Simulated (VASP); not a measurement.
# Eu4Mn8P7 (a cell with a defect) in VASP: single point with PBEsol

Aim: the single point of Eu4Mn8P7 (a cell with a defect) with PBEsol.

All numbers are computed with VASP 6.6.1; they aren't measurements. Logs are shortened: lines on timing, memory, paths and dates and some standing lists are left out, and cuts for length are marked.

## (1) The cell of the first run

The cell holds a defect, 19 atoms: a = 6.724 Å, b = 7.487 Å, c = 7.487 Å, α = 120.00°, β = 90.00°, γ = 90.00°.

## (2) Single point, PBEsol, collinear spin, ferromagnetic start

File INCAR:

```
SYSTEM = Eu4Mn8P7
PREC = Accurate ; ENCUT = 520
EDIFF = 1E-6 ; ISMEAR = 0
SIGMA = 0.05 ; LREAL = .False.
LASPH = .True. ; NELM = 200
ALGO = Normal ; ISIF = 2
LWAVE = .False. ; LCHARG = .False.
ISPIN = 2 ; MAGMOM = 7.16 7.16 7.16 7.16 1.87 1.87 1.87 1.87 1.87 1.87 1.87 1.87 0 0 0 0 0 0 0
LORBIT = 11 ; LMAXMIX = 6
GGA = PS ; NBANDS = 122
GGA_COMPAT = .False. ; KPAR = 4
```

File KPOINTS:

```
regular mesh
0
Gamma
  3 3 3
  0 0 0
```

File POSCAR:

```
Eu4Mn8P7
1.0
    0.0000000000      0.0000000000      6.7240098865
    3.7434585420     -6.4838604012      0.0000000000
    3.7434585510      6.4838603960      0.0000000000
Eu Mn P
4 8 7
Direct
    0.0010358457      0.4992753241      0.4990896682
    0.0003080550     -0.0002545139      0.5000557756
    0.0010355529      0.4992504495      0.0005511279
    0.0010479271      0.0007283450      0.0005525600
    0.6076210304      0.3331043889      0.1667378193
    0.6152214166      0.8333089899      0.1671608403
    0.6152275582      0.3326126111      0.6665031787
    0.6152227659      0.8332978138      0.6664847831
    0.3820958619      0.6520260184      0.3261878205
    0.3820745021      0.1736312285      0.3261916597
    0.3877011867      0.6663793029      0.8333537865
    0.3820795092      0.1736186727      0.8477951394
    0.2834322127      0.8318100775      0.1641854376
    0.2834025613      0.3355732069      0.6679718720
    0.2834141697      0.8318364084      0.6679842995
    0.7178464814      0.6663462120      0.3333492488
    0.7178289242      0.1664529049      0.3333380038
    0.7189892588      0.6664128805      0.8333844414
    0.7178374429      0.1664422025      0.8334849136
```

Potentials or basis: VASP PAW PBE potentials, release 64 (Eu, Mn_pv, P).

Started as:

```
> cat potpaw_PBE.64/Eu/POTCAR potpaw_PBE.64/Mn_pv/POTCAR potpaw_PBE.64/P/POTCAR > POTCAR
> mpirun -np 4 vasp_std > vasp.out
```

OUTCAR:

```text
SYSTEM = Eu4Mn8P7
   PREC = Accurate
   ENCUT = 520
   EDIFF = 1E-6
   ISMEAR = 0
   LREAL = .False.
   LASPH = .True.
   NELM = 200
   ISIF = 2
   ISPIN = 2
   LORBIT = 11
   GGA = PS

 ion  position               nearest neighbor table
   1  0.001  0.499  0.499-  15 2.87  14 2.87  16 2.88  17 2.88  18 2.88  10 3.32   9 3.32
   2  0.000  1.000  0.500-  16 2.88  19 2.88  17 2.88  14 2.89  15 2.89  13 2.89
   3  0.001  0.499  0.001-  14 2.87  13 2.87  16 2.88  19 2.88  18 2.88  12 3.32   9 3.32
   4  0.001  0.001  0.001-  13 2.87  15 2.87  19 2.88  17 2.88  18 2.88  10 3.32  12 3.32
   5  0.608  0.333  0.167-  16 2.28  17 2.28  19 2.28   9 2.56  10 2.56  12 2.56
   6  0.615  0.833  0.167-  13 2.23  17 2.27  16 2.27  18 2.27  11 2.65   9 2.71  10 2.71
   7  0.615  0.333  0.667-  14 2.23  19 2.27  17 2.27  18 2.27  11 2.65  12 2.71  10 2.71
   8  0.615  0.833  0.666-  15 2.23  16 2.27  19 2.27  18 2.27  11 2.65   9 2.71  12 2.71
   9  0.382  0.652  0.326-  16 2.26  13 2.31  15 2.31   5 2.56   8 2.71   6 2.71   3 3.32   1 3.32

  10  0.382  0.174  0.326-  17 2.26  14 2.31  13 2.31   5 2.56   7 2.71   6 2.71   4 3.32   1 3.32
[... 4 lines left out ...]
  13  0.283  0.832  0.164-   6 2.23  11 2.26   9 2.31  10 2.31   4 2.87   3 2.87   2 2.89
  14  0.283  0.336  0.668-   7 2.23  11 2.26  12 2.31  10 2.31   3 2.87   1 2.87   2 2.89
  15  0.283  0.832  0.668-   8 2.23  11 2.26  12 2.31   9 2.31   4 2.87   1 2.87   2 2.89
  16  0.718  0.666  0.333-   9 2.26   8 2.27   6 2.27   5 2.28   2 2.88   3 2.88   1 2.88
  17  0.718  0.166  0.333-  10 2.26   6 2.27   7 2.27   5 2.28   2 2.88   4 2.88   1 2.88
  18  0.719  0.666  0.833-  11 2.23   6 2.27   8 2.27   7 2.27   1 2.88   4 2.88   3 2.88
  19  0.718  0.166  0.833-  12 2.26   8 2.27   7 2.27   5 2.28   2 2.88   4 2.88   3 2.88

  LATTYP: Found a hexagonal cell.
 ALAT       =     7.4869170930
 C/A-ratio  =     0.8981012883

  Lattice vectors:

 A1 = (   3.7434585420,  -6.4838604012,   0.0000000000)
 A2 = (   3.7434585510,   6.4838603960,   0.0000000000)
 A3 = (   0.0000000000,   0.0000000000,   6.7240098865)

Analysis of symmetry for initial positions (statically):
=====================================================================
 Subroutine PRICEL returns:
 Original cell was already a primitive cell.

 Routine SETGRP: Setting up the symmetry group for a
 hexagonal supercell.

 Subroutine GETGRP returns: Found  1 space group operations
 (whereof  1 operations were pure point group operations)
 out of a pool of 24 trial point group operations.

The static configuration has the point symmetry C_1 .

Analysis of symmetry for dynamics (positions and initial velocities):
=====================================================================
 Subroutine PRICEL returns:
 Original cell was already a primitive cell.

 Routine SETGRP: Setting up the symmetry group for a
 hexagonal supercell.

 Subroutine GETGRP returns: Found  1 space group operations
 (whereof  1 operations were pure point group operations)
 out of a pool of 24 trial point group operations.

The dynamic configuration has the point symmetry C_1 .

Analysis of structural, dynamic, and magnetic symmetry:
=====================================================================
 Subroutine PRICEL returns:
 Original cell was already a primitive cell.

 Routine SETGRP: Setting up the symmetry group for a
 hexagonal supercell.

 Subroutine GETGRP returns: Found  1 space group operations
 (whereof  1 operations were pure point group operations)
 out of a pool of 24 trial point group operations.

The overall configuration has the point symmetry C_1 .

 Subroutine INISYM returns: Found  1 space group operations
 (whereof  1 operations are pure point group operations),
 and found     1 'primitive' translations

----------------------------------------------------------------------------------------

                                     Primitive cell

  volume of cell :     326.4112

  direct lattice vectors                    reciprocal lattice vectors
     0.000000000  0.000000000  6.724009887     0.000000000  0.000000000  0.148720781
     3.743458542 -6.483860401  0.000000000     0.133566325 -0.077114554  0.000000000
[... 92 lines left out ...]
   total plane-waves  NPLWV = 156800
   dimension x,y,z NGX =    50 NGY =   56 NGZ =   56
   dimension x,y,z NGXF=   100 NGYF=  112 NGZF=  112
   ions per type =               4   8   7
   NGX,Y,Z   is equivalent  to a cutoff of  12.36, 12.43, 12.43 a.u.
   NGXF,Y,Z  is equivalent  to a cutoff of  24.72, 24.87, 24.87 a.u.
 SYSTEM =  Eu4Mn8P7
   PREC   = accura    normal or accurate (medium, high low for compatibility)
   ISTART =      0    job   : 0-new  1-cont  2-samecut
   ICHARG =      2    charge: 1-file 2-atom 10-const
   ISPIN  =      2    spin polarized calculation?
   LNONCOLLINEAR =      F non collinear calculations
   LSORBIT =      F    spin-orbit coupling
   LASPH  =      T    aspherical Exc in radial PAW
   ENCUT  =  520.0 eV  38.22 Ry    6.18 a.u.  12.50 13.92 13.92*2*pi/ulx,y,z
   NELM   =    200;   NELMIN=  2; NELMDL= -5     # of ELM steps
   EDIFF  = 0.1E-05   stopping-criterion for ELM
   LREAL  =      F    real-space projection
[... 7 lines left out ...]
   TEBEG  =    0.0;   TEEND  =   0.0 temperature during run
   PSTRESS=    0.0 pullay stress
   NELECT =     207.0000    total number of electrons
   NUPDOWN=      -1.0000    fix difference up-down
   EMIN   =  10.00;   EMAX   =-10.00  energy-range for DOS
   EFERMI =   0.00;   METHOD = LEGACY
   ISMEAR =     0;   SIGMA  =   0.05  broadening in eV -4-tet -1-fermi 0-gaus
   EFERMI_NEDOS =   21; number of points for ismear=-14 and -15
   IALGO  =     38    algorithm
   IMIX   =      4    mixing-type and parameters
     AMIX     =   0.40;   BMIX     =  1.00
     AMIX_MAG =   1.60;   BMIX_MAG =  1.00
  volume/ion in A,a.u.               =      17.18       115.93
  Fermi-wavevector in a.u.,A,eV,Ry     =   1.406511  2.657921 26.916058  1.978274
  Thomas-Fermi vector in A             =   2.528864
   LORBIT       =     11    0 simple, 1 ext, 2 COOP (PROOUT), +10 PAW based schemes
   GGA     = PS    functional components
   LHFCALC =     F    Hartree Fock is set to
   AEXX    =    0.0000 exact exchange contribution
   IVDW    =     0    specifies the selected vdW correction
   LEPSILON=     F    determine dielectric tensor
   LRPA    =     F    only Hartree local field effects (RPA)
 spin polarized calculation
 Gauss-broadening in eV      SIGMA  =   0.05
  energy-cutoff  :      520.00
  volume of cell :      326.41
 maximum number of plane-waves:      8808
 NGX is ok and might be reduce to    50
   NGX = 25   NGY = 27   NGZ = 27

 number of electron     206.9999985 magnetization       0.3741661

 number of electron     206.9999981 magnetization      -1.9204440

 Free energy of the ion-electron system (eV)
  ---------------------------------------------------
  ext. energy  EPLUGINS =         0.00000000
  ---------------------------------------------------
  free energy    TOTEN  =      -176.26334443 eV

  energy without entropy =     -176.23987422  energy(sigma->0) =     -176.25160933

 E-fermi :   6.3511     XC(G=0): -11.4514

 val. band max:        6.3491066079   @ k =   0.3333   0.3333  -0.3333
 cond. band min:       6.3540279448   @ k =   0.0000   0.3333   0.0000
 fundamental gap:      0.0049213369
 Fermi energy:         6.3511006970

 spin component 1

 k-point     1 :       0.0000    0.0000    0.0000
  band No.  band energies     occupation
      1     -40.6006      1.00000
      2     -40.5704      1.00000
      3     -40.5639      1.00000
      4     -40.5603      1.00000
      5     -40.5565      1.00000
      6     -40.5534      1.00000
[... 1641 lines left out ...]
    114       7.3280      0.00000
    115       7.3799      0.00000
 Fermi energy:         6.3511006970

 spin component 2

 k-point     1 :       0.0000    0.0000    0.0000
  band No.  band energies     occupation
      1     -42.6595      1.00000
      2     -42.6562      1.00000
      3     -42.6500      1.00000
      4     -42.6430      1.00000
      5     -42.6323      1.00000
      6     -42.6318      1.00000
[... 1641 lines left out ...]
    114       7.6069      0.00000
    115       7.8903      0.00000
 [bands above 115 left out]

------------------------ aborting loop because EDIFF is reached ----------------------------------------

  FORCE on cell =-STRESS in cart. coord.  units (eV):
  Direction    XX          YY          ZZ          XY          YZ          ZX
  --------------------------------------------------------------------------------------
  -------------------------------------------------------------------------------------
  Total       -4.9618269     -5.0670167     -2.6005665      0.0794869     -0.0723035     -0.1298293
  in kB      -24.3549459    -24.8712662    -12.7647855      0.3901586     -0.3548990     -0.6372623
  external PRESSURE =     -20.6636659 kB  Pullay stress =       0.0000000 kB

 VOLUME and BASIS-vectors are now :
 -----------------------------------------------------------------------------
  energy-cutoff  :      520.00
  volume of cell :      326.41
      direct lattice vectors                 reciprocal lattice vectors
     0.000000000  0.000000000  6.724009887     0.000000000  0.000000000  0.148720781
     3.743458542 -6.483860401  0.000000000     0.133566325 -0.077114554  0.000000000
     3.743458551  6.483860396  0.000000000     0.133566325  0.077114553  0.000000000

 POSITION                                       TOTAL-FORCE (eV/Angst)
 -----------------------------------------------------------------------------------
      3.73734     -0.00120      0.00697        -0.011143     -0.005613     -0.018237
      5.61444     -3.23992      0.00207         0.000166     -0.000103      0.044468
      1.87099     -3.23350      0.00696        -0.008638      0.058998      0.054972
      0.00480     -0.00114      0.00705         0.047342     -0.037074      0.055510
      1.87114     -1.07870      4.08565        -0.051431     -0.029247      0.085317
      3.74522     -4.31921      4.13675         0.025708      0.015535      0.038730
[... 11 lines left out ...]
      5.61443      1.08262      4.83449        -0.014403     -0.007049      0.035108
      3.74319      4.32501      4.82675        -0.037343     -0.022920     -0.033959
 -----------------------------------------------------------------------------------
    total drift:                               -0.000136     -0.000085     -0.001245

  FREE ENERGIE OF THE ION-ELECTRON SYSTEM (eV)
  ---------------------------------------------------
  free  energy   TOTEN  =      -176.2633444322 eV

  energy  without entropy=     -176.2398742182  energy(sigma->0) =     -176.25160933

 total charge

# of ion       s       p       d       f       tot
--------------------------------------------------
    1        2.042   5.715   0.504   6.479  14.739
    2        2.038   5.719   0.528   6.465  14.751
    3        2.042   5.716   0.502   6.489  14.748
    4        2.042   5.716   0.502   6.489  14.748
    5        0.347   6.291   5.188   0.000  11.826
    6        0.342   6.339   5.242   0.000  11.924
[... 11 lines left out ...]
   18        1.020   1.527   0.000   0.000   2.548
   19        1.023   1.522   0.000   0.000   2.545
--------------------------------------------------
tot         18.019  84.060  43.591  25.922 171.592

 magnetization (x)

# of ion       s       p       d       f       tot
--------------------------------------------------
    1        0.007   0.092  -0.092  -6.429  -6.423
    2       -0.007  -0.089   0.101   6.414   6.419
    3       -0.007  -0.092   0.104   6.441   6.446
    4       -0.007  -0.092   0.104   6.441   6.445
    5       -0.008  -0.010  -1.897   0.000  -1.915
    6       -0.009  -0.009  -1.358   0.000  -1.377
[... 11 lines left out ...]
   18        0.003   0.065   0.000   0.000   0.068
   19        0.001   0.057   0.000   0.000   0.058
--------------------------------------------------
tot         -0.108   0.188 -15.103  12.867  -2.156
```

It took 2 h on 4 MPI ranks of Intel Xeon Platinum 8259CL at 2.50GHz (Skylake/Cascade Lake), shared host; peak memory 1.1 GiB.

Results:

* Free energy: -176.2633 eV
* Pressure: -2.1 GPa
* Largest force: 0.161 eV/Å
* Net moment: -1.92 μB per cell
* Site moments: Eu -6.42, +6.42, +6.45 (each value once); Mn -1.92, -1.38, -1.39, -2.60, -1.70, -2.59 (each value once); P +0.07, +0.09, +0.06 (each value once) μB
* Valence electrons inside the program's atomic spheres: Eu 14.74, 14.75 (each value once); Mn 11.83, 11.92, 11.93, 11.74, 11.94 (each value once); P 2.55, 2.54 (each value once)

Forces in eV/Å, atoms in the order of the input:
```
Eu  -0.011 -0.006 -0.018
Eu   0.000  0.000  0.044
Eu  -0.009  0.059  0.055
Eu   0.047 -0.037  0.056
Mn  -0.051 -0.029  0.085
Mn   0.026  0.016  0.039
Mn   0.010  0.060  0.085
Mn   0.058 -0.022  0.086
Mn   0.025 -0.047 -0.152
Mn  -0.029  0.046 -0.151
Mn   0.020  0.011 -0.080
Mn  -0.027 -0.016 -0.129
P    0.017  0.009  0.046
P   -0.031 -0.017 -0.012
P   -0.031 -0.019 -0.014
P    0.033 -0.015  0.030
P    0.005  0.037  0.030
P   -0.014 -0.007  0.035
P   -0.037 -0.023 -0.034
```

Levels at points of the mesh, in eV from the Fermi level:
Spin up:
```csv
k point,band 101,band 102,band 103,band 104,band 105,band 106
"(0.00, 0.00, 0.00)",-0.14,-0.09,-0.06,0.07,0.24,0.52
```
Spin down:
| k point | band 100 | band 101 | band 102 | band 103 | band 104 | band 105 | band 106 | band 107 | band 108 | band 109 |
| --- | --- | --- | --- | --- | --- | --- | --- | --- | --- | --- |
| (0.00, 0.00, 0.00) | -0.41 | -0.36 | -0.33 | -0.30 | -0.29 | -0.21 | 0.03 | 0.08 | 0.09 | 0.52 |

Caveat: the PAW data sets were made with another functional, which shifts forces and pressure a little; spin-orbit coupling is left out, which moves the levels of the heavy elements; semilocal functionals describe open f shells poorly, which spoils levels, moments and volumes; only a ferromagnetic start was run, and an antiferromagnetic order may lie lower in energy. The state reached can hang on the start; a lower one may exist.
